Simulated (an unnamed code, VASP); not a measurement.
# PbS in two plane-wave programs, part 2 of 2

Wanted: the spread between two codes on one cell, functional and k mesh. The cell is taken from a series of runs on this material, whose earlier steps may have relaxed, scaled, displaced or heated it; both programs get it as it stands.

VASP 6.6.1 and the unnamed code.

So far: The starting structure; VASP: relaxation of cell and atoms, LDA.

**3. The unnamed code: relaxation of cell and atoms, LDA**

Level of this step: the unnamed code beside VASP: Kohn-Sham DFT, plane waves, LDA (unnamed code).

The unnamed code runs on its default PAW (the set named soft_2) files.

The same cell, functional (in two slightly different forms), mesh and smearing now go to the unnamed code, which takes its cutoff from its data sets.

Contents of input.yaml:

```yaml
crystal:
  lattice:
    - [2.0290124656, -5.7048764941, 0.0]
    - [2.0290124656, 5.7048764941, 0.0]
    - [0.0, 0.0, 4.1932491931]
  atoms:
    - { symbol: Pb, position: [0.8746250567, 0.1253749433, 0.75] }
    - { symbol: Pb, position: [0.1253749433, 0.8746250567, 0.25] }
    - { symbol: S, position: [0.6404151171, 0.3595848829, 0.75] }
    - { symbol: S, position: [0.3595848829, 0.6404151171, 0.25] }
kpoints:
  mp_grid: { grid: [8, 8, 6] }
hamiltonian:
  xc: lda
scf:
  occupations: { method: gaussian, width: 0.02 }
output:
  forces: true
  stress: true
  eigenvalues: true
  write_density: true
  write_potential: true
  elf: true
  volumetric_format: npy
relax:
  adjacent_minimum: "off"
  f_tol: 0.005
  max_steps: 80
  cell: { stress_tol: 0.05 }
```

Run with:

```sh
> dft run input.yaml --threads 4 --pin off --max-ram 8192MiB --backend cpu --events-out ev --progress --plain --runs-dir out
```

Numbers of over 12 decimals in the logs are rounded to 6 here.

Log:

```text
Engine: dft, aarch64-unknown-linux-gnu
Pseudopotentials: kind: paw
Pseudopotential: Pb, paw, valence charge 14, recommended cutoff 420 eV (normal), Pb.paw
Pseudopotential: S, paw, valence charge 6, recommended cutoff 420 eV (normal), S.paw
Functional definition: SPW92
  exchange = slater_x
  correlation = pw_c
Crystal: 4 atoms, lattice volume = 97.076 Å³
Basis set: ecut = 420 eV, 1907 PW (Γ)
Bands: 24, of which v1, the nominal top of the filled ones, is band 20 counted from 1 (19 counted from 0)
Symmetry: 8 space group operations
Space group: Cmcm (ITA 63), of the structure as read, at distance tolerance 4.6e-5 Å
k-points: 84 of 384
Non-local potential: Pb, projectors of the file, l = 0: 2, l = 1: 2, l = 2: 2, l = 3: 2
Non-local potential: S, projectors of the file, l = 0: 2, l = 1: 2, l = 2: 2
PAW form: soft (Blöchl's): semilocal exchange-correlation on the pseudo side does not see the compensation charge
PAW frozen core: Pb, regenerated for the run's functional, and the local potential with it (the file was generated under x = pbe(κ = 0.804, μ = 0.219515), c = pbe(β = 0.066725))
PAW frozen core: S, regenerated for the run's functional, and the local potential with it (the file was generated under x = pbe(κ = 0.804, μ = 0.219515), c = pbe(β = 0.066725))
PAW one-centre angular grid: Pb, 590 points (default); XC on 64 Gauss nodes
PAW one-centre angular grid: S, 110 points (default); XC on 64 Gauss nodes
Initial density: superposition of atomic densities (neutral atoms: chi_scale 0, normalization atom), corrected by the library's trained network
Initial wavefunctions: pseudopotential atomic-orbital guess
Functional: x = slater, c = lda
SCF iter   1: F=—  HF=-24945.800986 eV  |F-HF|=—  |Δ(HF+E_count)|=         —  Δρ=6.21e-3  dr2=4.93e-2  ethr=1.77e-3  ⟨swp⟩=7.4  Hψ=10436  notcnv=0
preconditioner: auto → Resta (q_TF=auto, 2.354 Å⁻¹)  ε∞=3.9  [insulator: Δε(μ)=0.889 eV  Ē_g=14.009 eV  σ=0.020 eV  W_gap=1.00  n_scr=26 (ndim 8)  ℏωp=23.8 eV  f_vac=0.000  D(μ)=0.00/eV (n_scr^D=0)  ε∞_Penn≈3.9]
SCF iter   2: F=—  HF=-24945.785221 eV  |F-HF|=—  |Δ(HF+E_count)|=   1.58e-2  Δρ=2.84e-3  dr2=6.49e-3  ethr=1.23e-4  ⟨swp⟩=2.1  Hψ=3092  notcnv=0
SCF iter   3: F=—  HF=-24945.783013 eV  |F-HF|=—  |Δ(HF+E_count)|=   2.21e-3  Δρ=6.54e-4  dr2=4.23e-4  ethr=1.62e-5  ⟨swp⟩=3.0  Hψ=4014  notcnv=0
SCF iter   4: F=—  HF=-24945.782910 eV  |F-HF|=—  |Δ(HF+E_count)|=   1.03e-4  Δρ=1.88e-4  dr2=2.78e-5  ethr=1.06e-6  ⟨swp⟩=2.1  Hψ=2436  notcnv=0
SCF iter   5: F=—  HF=-24945.782908 eV  |F-HF|=—  |Δ(HF+E_count)|=   1.63e-6  Δρ=2.37e-5  dr2=4.77e-7  ethr=6.95e-8  ⟨swp⟩=2.2  Hψ=2577  notcnv=0
SCF iter   6: F=-24945.782908 eV  HF=-24945.782908 eV  |F-HF|=7.84e-9  |Δ(HF+E_count)|=   1.37e-7  Δρ=4.20e-6  dr2=2.53e-8  ethr=2.50e-10  ⟨swp⟩=10.8  Hψ=15808  notcnv=0
SCF 1 converged in 6 iterations: F = -24945.782908 eV  dr2 = 2.53e-8
  greatest PAW one-centre occupation: 0.982 electrons in one spin orbital (limit 2), on the Pb atom at site 1 (counted from 0), in its partial waves of l = 2
relax step   1: F+E_penalty+E_count = -24945.78290844 eV  Δ(F+E_penalty+E_count) = +0.000e0 eV  max|allowed force component| = 1.311e-3 eV/Å  Δτ_max = 0.0000 Å  P = -0.003 GPa  Ω = 97.076 Å³  (6 SCF iters, dr2 threshold 1.00e-7 eV, accepted)
Initial density: handed on by an earlier stage of this run
Initial wavefunctions: pseudopotential atomic-orbital guess (no wavefunctions were taken with the density)
iter 1 solved again at ethr=2.09e-7 eV; its pass at ethr=3.10e-3 eV (dr2=8.34e-5 eV) is discarded
SCF iter   1: F=—  HF=-24945.782909 eV  |F-HF|=—  |Δ(HF+E_count)|=         —  Δρ=4.26e-6  dr2=2.50e-8  ethr=2.09e-7  ⟨swp⟩=3.4  Hψ=16430  notcnv=0
eigensolver tolerance schedule: the retry pair's looser diagonalisation over-reported the residual by 3329.83 of it (diagonalisation noise at 0.29 of the residual, at the tolerance the schedule requests for it); recorded, not acted on — ethr = c·dr2/N_el stays at c = 1.0e-1
preconditioner: auto → Resta (q_TF=auto, 2.354 Å⁻¹)  ε∞=3.9  [insulator: Δε(μ)=0.973 eV  Ē_g=14.038 eV  σ=0.020 eV  W_gap=1.00  n_scr=26 (ndim 8)  ℏωp=23.8 eV  f_vac=0.000  D(μ)=0.00/eV (n_scr^D=0)  ε∞_Penn≈3.9]
SCF iter   2: F=—  HF=-24945.782908 eV  |F-HF|=—  |Δ(HF+E_count)|=   5.44e-7  Δρ=2.31e-6  dr2=7.09e-9  ethr=6.26e-11  ⟨swp⟩=2.9  Hψ=4304  notcnv=0
SCF iter   3: F=—  HF=-24945.782908 eV  |F-HF|=—  |Δ(HF+E_count)|=   1.08e-9  Δρ=7.04e-7  dr2=6.90e-10  ethr=1.77e-11  ⟨swp⟩=2.1  Hψ=2554  notcnv=0
SCF iter   4: F=-24945.782908 eV  HF=-24945.782908 eV  |F-HF|=1.82e-11  |Δ(HF+E_count)|=  1.42e-10  Δρ=1.13e-7  dr2=1.94e-11  ethr=1.00e-12  ⟨swp⟩=5.5  Hψ=12236  notcnv=0
SCF 2 converged in 4 iterations: F = -24945.782908 eV  dr2 = 1.94e-11
relax step   2: F+E_penalty+E_count = -24945.78290845 eV  Δ(F+E_penalty+E_count) = -8.004e-9 eV  max|allowed force component| = 1.324e-3 eV/Å  Δτ_max = 0.0000 Å  P = -0.003 GPa  Ω = 97.076 Å³  stress off target by 6.57e-3 GPa  SCF on the basis re-selected at this cell (its energy is not comparable with the rows above)  (4 SCF iters)
basis re-selected at this cell: Δ(F+E_penalty+E_count) = -8.004e-9 eV, ΔP = -0.000 GPa vs the last step (what re-selecting the basis moved, of the pressure what is left beyond the Pulay correction that the steps carried, after the strain that the cell walked since its last selection, with what the two solves' SCF thresholds leave and, on support functions, any second-order correction that the steps lacked; it is no m [...]
SCF converged after 4 iterations
Free energy (F): -24945.782908 eV
Harris-Foulkes:  -24945.782908 eV  (|F-HF|=1.82e-11)
Internal energy: -24945.782908 eV  (E = F + TS)
E sigma→0 (E₀):  -24945.782908 eV
Fermi energy:    9.064972 eV
--- Per-component energies (eV) ---
  E_band       = -88.063567
  E_kinetic    = 792.015198
  E_local      = -2357.374401  (includes V_loc(G=0)·N_el)
  E_nonlocal   = 767.686534
  E_hartree    = 916.708140
  E_xc         = -632.416215
  E_vxc        = -444.408514  (∫ρ·V_xc dr)
  E_paw        = -21340.016258  (= ΣΔE_a)
  E_vpaw       = -679.398694  (= ΣTr[D̂ρ^β])
  E_aug_tail   = 0.000093  (compensation charges beyond the density's cutoff)
  E_ewald      = -3092.536968
  E_core_change = 0.150968  (= ΣΔE_core)
  E_smearing   = -0.000000  (= −TS)
  E_closure    = 0.000000  (closes the sum)
  Σ components = -24945.782908   (vs F -24945.782908, Δ=0.00e0)
--- Forces (eV/Å), atoms counted from 1 ---
  atom   1  Pb     0.00000000    -0.00091511     0.00000000
  atom   2  Pb     0.00000000     0.00091511     0.00000000
  atom   3  S      0.00000000     0.00132377     0.00000000
  atom   4  S      0.00000000    -0.00132377     0.00000000
  max |Σ_I F_I| component: 0.00e0 eV/Å
--- Stress (GPa, compression-positive) ---
       -0.006570       0.000000       0.000000
        0.000000      -0.000301       0.000000
        0.000000       0.000000      -0.003037
  P = ⅓ Tr σ = -0.0033 GPa (-0.033 kbar)
--- Band table (eV; the first three rows and the last of 84) ---
  k-point 0: bands = [... 16 lower, 5.9540, 6.5090, 6.8486, 7.8567, 13.0083, 13.0566, 13.4560, 14.0413]
  k-point 1: bands = [... 16 lower, 6.1728, 6.7089, 7.2396, 7.6875, 12.3954, 12.6830, 12.9673, 13.4248]
  k-point 2: bands = [... 16 lower, 6.7426, 7.1612, 7.7421, 8.0409, 11.0237, 11.1141, 11.4425, 12.0596]
  k-point 83: bands = [... 16 lower, 7.3261, 7.3261, 7.8951, 7.8951, 10.1971, 10.1971, 11.6763, 11.6763]
--- Relaxed structure (1 steps of the walk, 1 accepted, 1 SCFs on fresh bases) ---
  F+E_penalty+E_count = -24945.78290845 eV   max|allowed force component| = 1.324e-3 eV/Å   (the final SCF, on the basis selected at the relaxed cell)
  cell:  # Å, volume = 97.0759 Å³
    - [2.0290124656, -5.7048764941, 0.0]
    - [2.0290124656, 5.7048764941, 0.0]
    - [0.0, 0.0, 4.1932491931]
  atoms:
    - { symbol: Pb, position: [0.8746250567, 0.125375, 0.75] }
    - { symbol: Pb, position: [0.125375, 0.8746250567, 0.25] }
    - { symbol: S, position: [0.6404151171, 0.3595848829, 0.75] }
    - { symbol: S, position: [0.3595848829, 0.6404151171, 0.25] }
```

Elapsed: 8.3 s, on 4 threads of Arm Neoverse V1, shared host; peak memory 0.49 GiB.

In the SCF lines HF is the Harris–Foulkes energy and dr2 the Hartree energy of the density residual, in eV; the loop may stop once dr2 is under the threshold and the program's other checks hold. Hψ counts applications of the Hamiltonian.

**4. Side by side**

Known differences besides the potentials themselves: the two LDA forms differ slightly; the cutoff is 420 eV in the unnamed code and 600 eV in VASP; VASP's log shows a relativistic correction to its local exchange, the unnamed code's none; the unnamed code adds a Pulay correction to the stress that steers its cell, VASP none. Total energies have different zeros and are not compared.

Both answers:

| quantity | unnamed code | VASP | difference |
| --- | --- | --- | --- |
| volume (Å³) | 97.08 | 97.19 | -0.12 % |
| edge a after relaxation, in the typed setting (Å) | 6.055 | 6.057 | -0.03 % |
| edge c after relaxation, in the typed setting (Å) | 4.193 | 4.195 | -0.04 % |

**5. Results**

| Item | Value |
| --- | --- |
| difference in volume (relaxation of cell and atoms, LDA) | -0.12 % |

In words: The difference in volume is -0.12 % (relaxation of cell and atoms, LDA), within the 1.2 % picked in this series as the mark of a large difference, as far as the stopping tolerances let one tell. How closely two codes agree says nothing of how well the functional describes the real material.

[Lines on the potential files, build, host, timing and source positions are cut from VASP's logs without a mark.]

[Logs are printed without paths, hosts, clocks, repeated set-up lines and the standing remarks that a program may print on its own settings, such as how far it seeks lower states.]

[Hosts, paths, dates, database ids (printed as entryN), source tags and the programs' standing remarks are cut or masked in the printed files.]

[VASP runs that did not converge can be left out without a line of their own.]
